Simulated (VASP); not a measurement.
**La2O3: structure and properties in VASP**

Aim: relax La2O3 with rev-vdW-DF2, compute its properties on that cell and hold them against experiment. The steps: relaxing cell and atoms (rev-vdW-DF2), single point with fields (rev-vdW-DF2), bands along the symmetry lines (rev-vdW-DF2), density of states (rev-vdW-DF2), core levels (rev-vdW-DF2), vibrations at Γ (rev-vdW-DF2), volume scan with rev-vdW-DF2, fit for rev-vdW-DF2 and total energy, forces and stress (rev-vdW-DF2), changed input. The start is a computed cell from the Materials Project.

Program: VASP 6.6.1. Level of theory: rev-vdW-DF2; plane waves and PAW (La, O). Results are calculated unless marked as measured.

Experimental background.

For La2O3, P-3m1 lanthanum oxide (commercial precursor powder), “Electronic Percolation Threshold of Self-Standing Ag-LaCoO3 Porous Electrodes for Practical Applications” (2019, pmc:6696329) gives, by powder XRD: lattice constant a 0.3937 nm [mixed-phase precursor powder, partly converted to La(OH)3; paper miscalls the phase …]; lattice constant c 0.6132 nm [mixed-phase precursor powder, partly converted to La(OH)3; paper miscalls the phase …].

### Step 1. The starting structure

Before any relaxation, the start is as follows. The structure is trigonal, space group P-3m1 (No. 164). The conventional cell has a = 3.931 Å, b = 3.931 Å, c = 6.112 Å, α = 90.00°, β = 90.00°, γ = 120.00°. Nearest to La lie 7 O at 2.36 to 2.72 Å. Nearest to O lie 4 La at 2.36 to 2.44 Å. Nearest to O lie 6 La at 2.72 Å. Farther neighbours and most contacts between anions are not listed.

### Step 2. Relaxing cell and atoms (rev-vdW-DF2)

Properties are meant for the cell that this level of theory prefers, so cell and atoms are relaxed first (ISIF = 3) until forces and stress are small; EDIFFG sets the threshold. rev-vdW-DF2 revises the exchange of vdW-DF2 for solids. LUSE_VDW switches on a nonlocal correlation term for dispersion.

Input file INCAR:

```
SYSTEM = La2O3
PREC = Accurate
ENCUT = 520
EDIFF = 1E-06
NELM = 100
ISMEAR = 0
SIGMA = 0.05
LREAL = .FALSE.
ALGO = Normal
GGA = MK
AGGAC = 0
LUSE_VDW = .TRUE.
PARAM1 = 0.1234
PARAM2 = 0.711357
ZAB_VDW = -1.8867
LASPH = .TRUE.
NBANDS = 26
LORBIT = 11
LWAVE = .FALSE.
LCHARG = .FALSE.
KPAR = 4
IBRION = 2
NSW = 60
ISIF = 3
EDIFFG = -0.01
```

Input file POSCAR:

```
La2O3
1.0
    3.9307778780      0.0000000000      0.0000000000
   -1.9653889390      3.4041534990      0.0000000000
    0.0000000000      0.0000000000      6.1119535200
La O
2 3
Direct
    0.6666666700      0.3333333300      0.7537643200
    0.3333333300      0.6666666700      0.2462356800
    0.6666666700      0.3333333300      0.3541093500
    0.3333333300      0.6666666700      0.6458906500
    0.0000000000      0.0000000000      0.0000000000
```

Input file KPOINTS:

```
Automatic mesh
0
Gamma
7 7 4
0 0 0
```

The projector-augmented-wave data sets are La and O (PBE family, release 64).

Launch:

```console
> mpirun -np 4 vasp_std
```

Log:

```text
[banner, memory and clock lines left out]
running    4 mpi-ranks, on    1 nodes
 distrk:  each k-point on    1 cores,    4 groups
 distr:  one band on    1 cores,    1 groups

 POSCAR found type information on POSCAR LaO
 POSCAR found :  2 types and       5 ions
|                                                                             |
|               ----> ADVICE to this user running VASP <----                  |
|                                                                             |
|     You have switched on vdW-DFT.                                           |
|     This routine was written and supplied by Jiri Klimes. We recommend      |
|     that you carefully read and cite the following publications:            |
|       J. Klimes, D.R. Bowler, A. Michelides                                 |
|          J. Phys.: Cond Matt. 22 022201 (2010)                              |
|       J. Klimes, D.R. Bowler, A. Michelides                                 |
|          Phys. Rev. B. 83, 195131 (2011)                                    |
|     and references therein.                                                 |
|                                                                             |

|                                                                             |
|               ----> ADVICE to this user running VASP <----                  |
|                                                                             |
|     You enforced a specific xc type in the INCAR file but a different       |
|     [... a line on the potential file left out ...]
|     I HOPE YOU KNOW WHAT YOU ARE DOING!                                     |
|                                                                             |

 LDA part: xc-table for (Slater+PW92), standard interpolation
 POSCAR, INCAR and KPOINTS ok, starting setup
 FFT: planning ... GRIDC
 FFT: planning ... GRID_SOFT
 FFT: planning ... GRID
 WAVECAR not read
 entering main loop
       N       E                     dE             d eps       ncg     rms          rms(c)
DAV:   1     0.485604552628E+03    0.48560E+03   -0.15623E+04  1496   0.234E+03
DAV:   2     0.940529693695E+02   -0.39155E+03   -0.38095E+03  2072   0.381E+02
DAV:   3    -0.229449478893E+02   -0.11700E+03   -0.11439E+03  2490   0.203E+02
DAV:   4    -0.391544095378E+02   -0.16209E+02   -0.16186E+02  2488   0.814E+01
DAV:   5    -0.401648531106E+02   -0.10104E+01   -0.10099E+01  2480   0.234E+01    0.150E+01
DAV:   6    -0.344498232299E+02    0.57150E+01   -0.51597E+01  2328   0.409E+01    0.763E+00
DAV:   7    -0.343925864128E+02    0.57237E-01   -0.56591E+00  2832   0.231E+01    0.350E+00
DAV:   8    -0.343622853896E+02    0.30301E-01   -0.52575E-01  2536   0.592E+00    0.127E+00
DAV:   9    -0.343502414951E+02    0.12044E-01   -0.82150E-02  2624   0.233E+00    0.364E-01
DAV:  10    -0.343514554902E+02   -0.12140E-02   -0.29546E-02  2464   0.111E+00    0.182E-01
DAV:  11    -0.343518514432E+02   -0.39595E-03   -0.90654E-03  2584   0.722E-01    0.125E-01
DAV:  12    -0.343518739542E+02   -0.22511E-04   -0.21355E-03  2624   0.315E-01    0.619E-02
DAV:  13    -0.343518413032E+02    0.32651E-04   -0.98438E-04  2488   0.204E-01    0.156E-02
DAV:  14    -0.343518423207E+02   -0.10175E-05   -0.93250E-05  2528   0.879E-02    0.527E-03
DAV:  15    -0.343518418924E+02    0.42830E-06   -0.79011E-06  2168   0.265E-02
   1 F= -.34351842E+02 E0= -.34351842E+02  d E =-.343518E+02
 curvature:   0.00 expect dE= 0.000E+00 dE for cont linesearch  0.000E+00
 trial: gam= 0.00000 g(F)=  0.403E-03 g(S)=  0.880E-03 ort = 0.000E+00 (trialstep = 0.100E+01)
 search vector abs. value=  0.128E-02
 bond charge predicted
       N       E                     dE             d eps       ncg     rms          rms(c)
DAV:   1    -0.343571574070E+02   -0.53151E-02   -0.21782E-01  2096   0.382E+00    0.527E-01
DAV:   2    -0.343531270708E+02    0.40303E-02   -0.36588E-02  2592   0.175E+00    0.159E-01
DAV:   3    -0.343523240958E+02    0.80297E-03   -0.29578E-03  2304   0.615E-01    0.631E-02
DAV:   4    -0.343522161561E+02    0.10794E-03   -0.91318E-04  2584   0.300E-01    0.174E-02
DAV:   5    -0.343522276582E+02   -0.11502E-04   -0.13446E-04  2536   0.882E-02    0.118E-02
DAV:   6    -0.343522317499E+02   -0.40917E-05   -0.22472E-05  2616   0.369E-02    0.825E-03
DAV:   7    -0.343522329698E+02   -0.12199E-05   -0.10049E-05  2320   0.359E-02    0.340E-03
DAV:   8    -0.343522326979E+02    0.27185E-06   -0.27370E-06  1576   0.172E-02
   2 F= -.34352233E+02 E0= -.34352233E+02  d E =-.390805E-03
[...]
3 F= -.34352297E+02 E0= -.34352297E+02  d E =-.454892E-03
[...]
4 F= -.34352411E+02 E0= -.34352411E+02  d E =-.113862E-03
[...]
5 F= -.34352416E+02 E0= -.34352416E+02  d E =-.119486E-03
[...]
6 F= -.34352445E+02 E0= -.34352445E+02  d E =-.286838E-04
 ZBRENT: can't locate minimum, use default step
 trial-energy change:   -0.000029  1 .order   -0.000028   -0.000030   -0.000026
 step:   3.6393(harm=  6.9874)  dis= 0.00257  next Energy=   -34.352531 (dE=-0.114E-03)
 bond charge predicted
       N       E                     dE             d eps       ncg     rms          rms(c)
DAV:   1    -0.343523514436E+02    0.93351E-04   -0.53441E-02  1998   0.264E+00    0.888E-02
DAV:   2    -0.343525535452E+02   -0.20210E-03   -0.39515E-03  2562   0.672E-01    0.503E-02
DAV:   3    -0.343524916501E+02    0.61895E-04   -0.17912E-04  2822   0.145E-01    0.208E-02
DAV:   4    -0.343524828284E+02    0.88217E-05   -0.47478E-05  2904   0.695E-02    0.739E-03
DAV:   5    -0.343524827867E+02    0.41656E-07   -0.62445E-06  2008   0.190E-02
   7 F= -.34352483E+02 E0= -.34352483E+02  d E =-.665170E-04
 curvature:  -2.80 expect dE=-0.588E-04 dE for cont linesearch -0.778E-08
 trial: gam= 0.72643 g(F)=  0.125E-06 g(S)=  0.209E-04 ort =-0.324E-06 (trialstep = 0.136E+01)
 search vector abs. value=  0.404E-04
 reached required accuracy - stopping structural energy minimisation
```

It took 7.4 min on 4 MPI ranks of Intel Xeon Platinum 8559C (Emerald Rapids), shared host; peak memory 1.9 GiB.

The logs omit lines about the potential files and the build; timing stands in the text.

From OUTCAR (step 2):

```text
ion  position               nearest neighbor table
   1  0.667  0.333  0.754-   4 2.36   4 2.36   4 2.36   3 2.44   5 2.72   5 2.72   5 2.72
   2  0.333  0.667  0.246-   3 2.36   3 2.36   3 2.36   4 2.44   5 2.72   5 2.72   5 2.72
   3  0.667  0.333  0.354-   2 2.36   2 2.36   2 2.36   1 2.44
   4  0.333  0.667  0.646-   1 2.36   1 2.36   1 2.36   2 2.44
   5  0.000  0.000  0.000-   1 2.72   2 2.72   1 2.72   2 2.72   1 2.72   2 2.72

  LATTYP: Found a hexagonal cell.
 ALAT       =     3.9307778780
 C/A-ratio  =     1.5548966921

 Subroutine GETGRP returns: Found 12 space group operations
 (whereof 12 operations were pure point group operations)

The static configuration has the point symmetry D_3d.

 Found     28 irreducible k-points:

   k-points           NKPTS =     28   k-points in BZ     NKDIM =     28   number of bands    NBANDS=     26

   dimension x,y,z NGX =    30 NGY =   30 NGZ =   48
   dimension x,y,z NGXF=    60 NGYF=   60 NGZF=   96

   ENCUT  =  520.0 eV  38.22 Ry    6.18 a.u.   7.31  7.31 11.36*2*pi/ulx,y,z

   NELECT =      40.0000    total number of electrons

 k-points in reciprocal lattice and weights: Automatic mesh
   0.00000000  0.00000000  0.00000000       0.005
   0.14285714  0.00000000  0.00000000       0.031
   0.28571429  0.00000000  0.00000000       0.031
   0.42857143  0.00000000  0.00000000       0.031
   0.14285714  0.14285714  0.00000000       0.031
   0.28571429  0.14285714  0.00000000       0.061
   0.42857143  0.14285714  0.00000000       0.031
   0.28571429  0.28571429  0.00000000       0.031
   0.00000000  0.00000000  0.25000000       0.010
[...]
0.42857143  0.14285714  0.50000000       0.031
   0.28571429  0.28571429  0.50000000       0.031

 average (electrostatic) potential at core
       1 -94.7524       2 -94.7524       3 -67.1395       4 -67.1395       5 -66.6691

 E-fermi :   6.0677

 k-point     1 :       0.0000    0.0000    0.0000
  band No.  band energies     occupation
    ...
     16       3.8232      2.00000
     17       4.2072      2.00000
     18       5.4844      2.00000
     19       5.4844      2.00000
     20       5.7565      2.00000
     21      10.1014      0.00000
     22      10.4589      0.00000
     23      10.4589      0.00000
     24      11.0413      0.00000
     25      11.2254      0.00000
    ...

 k-point     2 :       0.1429    0.0000    0.0000
  band No.  band energies     occupation
    ...
     16       3.9018      2.00000
     17       4.6847      2.00000
     18       5.2048      2.00000
     19       5.4734      2.00000
     20       5.6890      2.00000
     21      10.2381      0.00000
     22      10.4700      0.00000
     23      10.5975      0.00000
     24      11.0747      0.00000
     25      11.1818      0.00000
    ...

 k-point     3 :       0.2857    0.0000    0.0000
  band No.  band energies     occupation
    ...
     16       4.4285      2.00000
     17       4.8715      2.00000
     18       5.0330      2.00000
     19       5.5133      2.00000
     20       5.6327      2.00000
     21       9.9716      0.00000
     22      10.5386      0.00000
     23      10.8703      0.00000
     24      11.1123      0.00000
     25      11.1336      0.00000
    ...

Total vdW correction in eV:      6.0189418

  Total        0.0304670      0.0304670      0.0174597      0.0000000     -0.0000000     -0.0000000
  in kB        0.5992793      0.5992793      0.3434274      0.0000000     -0.0000000     -0.0000000
  external PRESSURE =       0.5139954 kB  Pullay stress =       0.0000000 kB

  energy-cutoff  :      520.00
  volume of cell :       81.45
      direct lattice vectors                 reciprocal lattice vectors
     3.928047378 -0.000000000 -0.000000000     0.254579414  0.146981493  0.000000000
    -1.964023689  3.401788816 -0.000000000     0.000000000  0.293962987  0.000000000
    -0.000000000 -0.000000000  6.095753164     0.000000000  0.000000000  0.164048637

 POSITION                                       TOTAL-FORCE (eV/Angst)
 -----------------------------------------------------------------------------------
      1.96402      1.13393      4.59998         0.000000     -0.000000      0.001133
     -0.00000      2.26786      1.49577         0.000000      0.000000     -0.001133
      1.96402      1.13393      2.15594         0.000000     -0.000000     -0.000125
     -0.00000      2.26786      3.93981        -0.000000      0.000000      0.000125
      0.00000     -0.00000     -0.00000        -0.000000     -0.000000      0.000000
 -----------------------------------------------------------------------------------
    total drift:                               -0.000000      0.000000     -0.000000

  FREE ENERGIE OF THE ION-ELECTRON SYSTEM (eV)
  ---------------------------------------------------
  free  energy   TOTEN  =       -34.3524827867 eV

  energy  without entropy=      -34.3524827867  energy(sigma->0) =      -34.35248279

Total vdW correction in eV:      6.0188484

 reached required accuracy - stopping structural energy minimisation

 total charge
# of ion       s       p       d       f       tot
--------------------------------------------------
    1        2.010   5.694   0.640   0.244   8.588
    2        2.010   5.694   0.640   0.244   8.588
    3        1.564   3.463   0.000   0.000   5.027
    4        1.564   3.463   0.000   0.000   5.027
    5        1.550   3.380   0.000   0.000   4.930
--------------------------------------------------
tot          8.699  21.693   1.280   0.488  32.160

[... 3 further parts left out ...]
```

CONTCAR:

```
La2O3
   1.00000000000000
     3.9280473775385705   -0.0000000000000000   -0.0000000000000000
    -1.9640236887692852    3.4017888162353191   -0.0000000000000000
    -0.0000000000000000   -0.0000000000000000    6.0957531635221827
  La              O
     2     3
Direct
     0.6666666699999979    0.3333333300000021    0.7546212379126270
     0.3333333300000021    0.6666666699999979    0.2453787620873729
     0.6666666699999979    0.3333333300000021    0.3536788705721566
     0.3333333300000021    0.6666666699999979    0.6463211294278434
     0.0000000000000000    0.0000000000000000    0.0000000000000000
```

The gap is read on the k-mesh alone, so it is an upper bound where the band edges lie off the mesh. The PAW data sets were made with PBE, which is usual practice but a small mismatch for other functionals. The run keeps the 12 symmetry operations of its start, so it cannot find a distortion of lower symmetry.

Step by step:

| step | energy less that of the first step (eV) | largest force (eV/Å) | pressure (GPa) | volume (Å³) |
| --- | --- | --- | --- | --- |
| 1 | 0.0000 | 0.0646 | -0.34 | 81.78 |
| 2 | -0.0004 | 0.0382 | 0.27 | 81.37 |
| 3 | -0.0005 | 0.0457 | 0.10 | 81.49 |
| 4 | -0.0006 | 0.0166 | -0.05 | 81.51 |
| 5 | -0.0006 | 0.0143 | -0.02 | 81.51 |
| 6 | -0.0006 | 0.0108 | 0.00 | 81.50 |
| 7 | -0.0006 | 0.0011 | 0.05 | 81.45 |

| conventional cell, symmetrised | before | after | change |
| --- | --- | --- | --- |
| a (Å) | 3.931 | 3.928 | -0.1 % |
| b (Å) | 3.931 | 3.928 | -0.1 % |
| c (Å) | 6.112 | 6.096 | -0.3 % |
| volume (Å³/atom) | 16.36 | 16.29 | -0.4 % |

Final coordinates:

```xyz
5
Lattice="3.9280 0.0000 0.0000 -1.9640 3.4018 0.0000 0.0000 0.0000 6.0958" Properties=species:S:1:pos:R:3 pbc="T T T"
La    1.9640    1.1339    4.6000
La    0.0000    2.2679    1.4958
O     1.9640    1.1339    2.1559
O     0.0000    2.2679    3.9398
O     0.0000    0.0000    0.0000
```

Numbers from this step:

| Property | Result |
| --- | --- |
| electrons | 40 |
| bands | 26 |
| irreducible k-points | 28 |
| symmetry operations | 12 |
| free energy (TOTEN) | -34.35 eV |
| Fermi energy | 6.068 eV |
| pressure | 0.05140 GPa |
| metallic | no |
| valence top at k | 0.4286, 0, 0.5 |
| conduction bottom at k | 0.2857, 0.2857, 0 |
| least direct gap at k | 0.2857, 0.2857, 0 |
| SCF cycles over all ionic steps | 48 |
| gap on the k-mesh | 3.882 eV |
| least direct gap on the k-mesh | 4.036 eV |

It ends with a largest force of 0.001 eV/Å and a pressure of 0.05 GPa.

(Part 1 of 6 ends here.)

[Lines on the potential files, build, host, timing and source positions are cut from VASP's logs without a mark.]

[Logs are printed without paths, hosts, clocks, repeated set-up lines and the standing remarks that a program may print on its own settings, such as how far it seeks lower states.]

[Hosts, paths, dates, database ids (printed as entryN), source tags and the programs' standing remarks are cut or masked in the printed files.]

[A measured line is paired with the nearest computed mode of its activity, which favours agreement.]

[In band tables of VASP the shares of atoms and orbitals are scaled to a sum of 1 inside the atoms' spheres.]
